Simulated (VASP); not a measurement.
# Lu2C (Cm) in VASP: further runs, part 2 of 2

VASP 6.6.1. The steps go on from the part before.

## Step 3: Electric field gradients, PBEsol (shortest bond scaled by 0.58)

INCAR reads:

```
SYSTEM = Lu2C
ALGO = Normal
EDIFF = 1E-8
ENCUT = 520
GGA = PS
ISIF = 2
ISMEAR = -1
LASPH = .TRUE.
LCHARG = .FALSE.
LEFG = .TRUE.
LREAL = .FALSE.
LWAVE = .FALSE.
NBANDS = 34
NELM = 80
PREC = Accurate
SIGMA = 0.05
```

KPOINTS reads:

```
k-points
0
G
  10 10 10
  0 0 0
```

POSCAR reads:

```
Lu2C
1.0
    1.7472529933      1.0087769860      5.8376808670
   -1.7472529933      1.0087769860      5.8376808670
    0.0000000000     -2.0175539720      5.8376808670
Lu C
2 1
Direct
    0.0852535117      0.2952535117      0.2952535117
    0.7591727700      0.7591727700      0.7591727700
    0.6555737183      0.4455737183      0.4455737183
```

Potentials or basis: VASP PAW PBE potentials, release 64 (Lu, C).

On the command line:

```console
cat potpaw_PBE.64/Lu/POTCAR potpaw_PBE.64/C/POTCAR > POTCAR
mpirun -np 1 vasp_std > vasp.out
```

OUTCAR:

```text
SYSTEM = Lu2C
   EDIFF = 1E-8
   ENCUT = 520
   GGA = PS
   ISIF = 2
   ISMEAR = -1
   LASPH = .TRUE.
   LREAL = .FALSE.
   NELM = 80
   PREC = Accurate

 ion  position               nearest neighbor table
   1  0.085  0.295  0.295-   3 1.39   3 2.66   3 2.66   2 2.97   2 2.97   2 3.37
   2  0.759  0.759  0.759-   3 2.42   3 2.42   3 2.90   1 2.97   1 2.97   1 3.37
   3  0.656  0.446  0.446-   1 1.39   2 2.42   2 2.42   1 2.66   1 2.66   2 2.90

 -----------------------------------------------------------------------------
|                                                                             |
|           W    W    AA    RRRRR   N    N  II  N    N   GGGG   !!!           |
|           W    W   A  A   R    R  NN   N  II  NN   N  G    G  !!!           |
|           W    W  A    A  R    R  N N  N  II  N N  N  G       !!!           |
|           W WW W  AAAAAA  RRRRR   N  N N  II  N  N N  G  GGG   !            |
|           WW  WW  A    A  R   R   N   NN  II  N   NN  G    G                |
|           W    W  A    A  R    R  N    N  II  N    N   GGGG   !!!           |
|                                                                             |
|     The distance between some ions is very small. Please check the          |
|     nearest-neighbor list in the OUTCAR file.                               |
|     I HOPE YOU KNOW WHAT YOU ARE DOING!                                     |
|                                                                             |
 -----------------------------------------------------------------------------

  LATTYP: Found a trigonal (rhomboedric) cell.
 ALAT       =     6.1764910698
 COS(alpha) =     0.8399491642

  Lattice vectors:

 A1 = (   1.7472529933,   1.0087769860,   5.8376808670)
 A2 = (  -1.7472529933,   1.0087769860,   5.8376808670)
 A3 = (   0.0000000000,  -2.0175539720,   5.8376808670)

Analysis of symmetry for initial positions (statically):
=====================================================================
 Subroutine PRICEL returns:
 Original cell was already a primitive cell.

 Routine SETGRP: Setting up the symmetry group for a
 trigonal (rhombohedral) supercell.

 Subroutine GETGRP returns: Found  2 space group operations
 (whereof  2 operations were pure point group operations)
 out of a pool of 12 trial point group operations.

The static configuration has the point symmetry C_1h.

Analysis of symmetry for dynamics (positions and initial velocities):
=====================================================================
 Subroutine PRICEL returns:
 Original cell was already a primitive cell.

 Routine SETGRP: Setting up the symmetry group for a
 trigonal (rhombohedral) supercell.

 Subroutine GETGRP returns: Found  2 space group operations
 (whereof  2 operations were pure point group operations)
 out of a pool of 12 trial point group operations.

The dynamic configuration has the point symmetry C_1h.

 Subroutine INISYM returns: Found  2 space group operations
 (whereof  2 operations are pure point group operations),
 and found     1 'primitive' translations

[... 112 lines left out ...]
   EFERMI_NEDOS =   21; number of points for ismear=-14 and -15
   IALGO  =     38    algorithm
   IMIX   =      4    mixing-type and parameters
     AMIX     =   0.40;   BMIX     =  1.00
     AMIX_MAG =   1.60;   BMIX_MAG =  1.00
  volume/ion in A,a.u.               =      20.58       138.87
  Fermi-wavevector in a.u.,A,eV,Ry     =   1.565640  2.958631 33.350988  2.451228
  Thomas-Fermi vector in A             =   2.668086
   LORBIT       =      0    0 simple, 1 ext, 2 COOP (PROOUT), +10 PAW based schemes
   GGA     = PS    functional components
   LHFCALC =     F    Hartree Fock is set to
   AEXX    =    0.0000 exact exchange contribution
   IVDW    =     0    specifies the selected vdW correction
   LEPSILON=     F    determine dielectric tensor
   LRPA    =     F    only Hartree local field effects (RPA)
 non-spin polarized calculation
  energy-cutoff  :      520.00
  volume of cell :       61.74
 maximum number of plane-waves:      1707
 NGX is ok and might be reduce to    48
   NGX = 23   NGY = 23   NGZ = 23

 number of electron      54.0000002 magnetization

 Free energy of the ion-electron system (eV)
  ---------------------------------------------------
  ext. energy  EPLUGINS =         0.00000000
  ---------------------------------------------------
  free energy    TOTEN  =        -8.50372044 eV

  energy without entropy =       -8.48860072  energy(sigma->0) =       -8.49616058

 E-fermi :   2.3792     XC(G=0): -10.8900

 val. band max:        2.3771019091   @ k =   0.5000   0.1000  -0.1000
 cond. band min:       2.3888804198   @ k =   0.3000   0.5000   0.5000
 fundamental gap:      0.0117785107
 Fermi energy:         2.3791839017

 k-point     1 :       0.0000    0.0000    0.0000
  band No.  band energies     occupation
      1     -53.9293      2.00000
      2     -53.8317      2.00000
      3     -27.0947      2.00000
      4     -24.7657      2.00000
      5     -24.4413      2.00000
      6     -24.3896      2.00000
[... 877 lines left out ...]
     33       8.3066      0.00000
     34       8.5928      0.00000

 [... further k-points ...]

------------------------ aborting loop because EDIFF is reached ----------------------------------------

  FORCE on cell =-STRESS in cart. coord.  units (eV):
  Direction    XX          YY          ZZ          XY          YZ          ZX
  --------------------------------------------------------------------------------------
  -------------------------------------------------------------------------------------
  Total       28.7298680      9.1844582     18.2734441     16.9268215     13.8160410     23.9300963
  in kB      745.5927132    238.3535173    474.2293532    439.2820294    358.5515762    621.0298417
  external PRESSURE =     486.0585279 kB  Pullay stress =       0.0000000 kB

 VOLUME and BASIS-vectors are now :
 -----------------------------------------------------------------------------
  energy-cutoff  :      520.00
  volume of cell :       61.74
      direct lattice vectors                 reciprocal lattice vectors
     1.747252993  1.008776986  5.837680867     0.286163482  0.165216563  0.057100301
    -1.747252993  1.008776986  5.837680867    -0.286163482  0.165216563  0.057100301
     0.000000000 -2.017553972  5.837680867     0.000000000 -0.330433126  0.057100301

 POSITION                                       TOTAL-FORCE (eV/Angst)
 -----------------------------------------------------------------------------------
     -0.36692     -0.21184      3.94487        31.524322     18.200576     25.056273
      0.00000      0.00000     13.29543        -0.341389     -0.197101     -1.542543
      0.36692      0.21184      9.02926       -31.182933    -18.003475    -23.513730
 -----------------------------------------------------------------------------------
    total drift:                                0.000162      0.000094      0.000871

  FREE ENERGIE OF THE ION-ELECTRON SYSTEM (eV)
  ---------------------------------------------------
  free  energy   TOTEN  =        -8.5037204393 eV

  energy  without entropy=       -8.4886007171  energy(sigma->0) =       -8.49616058

 Electric field gradients (V/A^2)
---------------------------------------------------------------------
 ion       V_xx      V_yy      V_zz      V_xy      V_xz      V_yz
---------------------------------------------------------------------
   1     165.754  -231.814    66.060   344.304   496.507   286.658
   2      79.643   -21.724   -57.919    87.786    84.272    48.654
   3      21.614   -20.306    -1.308    36.304    46.268    26.713
---------------------------------------------------------------------

 Electric field gradients after diagonalization (V/A^2)
 (convention: |V_zz| > |V_xx| > |V_yy|)
----------------------------------------------------------------------
 ion       V_xx      V_yy      V_zz     asymmetry (V_yy - V_xx)/ V_zz
----------------------------------------------------------------------
   1    -430.599  -377.123   807.722       0.066
   2     -99.178   -72.407   171.584       0.156
   3     -41.266   -37.122    78.388       0.053
----------------------------------------------------------------------

           NMR quadrupolar parameters

 Cq : quadrupolar parameter    Cq=e*Q*V_zz/h
 eta: asymmetry parameters     (V_yy - V_xx)/ V_zz
 Q  : nuclear electric quadrupole moment in mb (millibarn)
----------------------------------------------------------------------
 ion       Cq(MHz)       eta       Q (mb)
----------------------------------------------------------------------
   1       1.953       0.066       1.000
   2       0.415       0.156       1.000
   3       0.190       0.053       1.000
----------------------------------------------------------------------
```

Run time: 60 min. Hardware: 1 thread of Intel Xeon 8259CL, shared host; peak memory 0.73 GiB.

What came out:

* Free energy: -8.5037 eV
* Pressure: 48.6 GPa
* Largest force: 44.191 eV/Å
* Band gap on the k mesh: zero (bands 27 and 28 overlap by 0.47 eV)
* Largest electric field gradient by atom: Lu +807.7, +171.6; C +78.4 V/Å²

Forces in eV/Å, atoms in the order of the input:
```
Lu   31.524  18.201  25.056
Lu   -0.341  -0.197  -1.543
C   -31.183 -18.003 -23.514
```

Levels at points of the mesh, in eV from the Fermi level:
| k point | band 25 | band 26 | band 27 | band 28 | band 29 | band 30 |
| --- | --- | --- | --- | --- | --- | --- |
| (0.00, 0.00, 0.00) | -3.05 | -2.01 | -1.08 | 0.08 | 1.82 | 2.93 |
| (0.50, 0.00, 0.00) | -2.22 | -0.99 | -0.81 | 0.29 | 0.63 | 2.97 |
| (0.00, 0.50, 0.00) | -2.93 | -0.82 | -0.34 | 0.43 | 0.97 | 2.61 |
| (0.50, 0.50, 0.00) | -3.02 | -0.96 | -0.39 | 0.28 | 1.53 | 3.50 |
| (0.00, 0.50, 0.50) | -2.28 | -1.03 | -0.36 | 0.25 | 1.01 | 2.31 |
| (0.50, 0.50, 0.50) | -3.03 | -2.28 | -0.60 | 0.39 | 1.99 | 2.00 |

Electric field gradients, principal values (V/Å²):
```csv
atom,least,middle,greatest (by size)
1 Lu,-377.123,-430.599,807.722
2 Lu,-72.407,-99.178,171.584
3 C,-37.122,-41.266,78.388
```

Caveat: the cell differs from its parent crystal (shortest bond scaled by 0.58); atoms lie so close that the PAW spheres overlap strongly, which falsifies energies and pressures; the stress differs along the axes, from 24 to 75 GPa; without QUAD_EFG the Cq values of the log hold for a quadrupole moment of 1 mb, not for the nuclei; the PAW data sets were made with another functional, which shifts forces and pressure a little; spin-orbit coupling is left out, which moves the levels of the heavy elements.
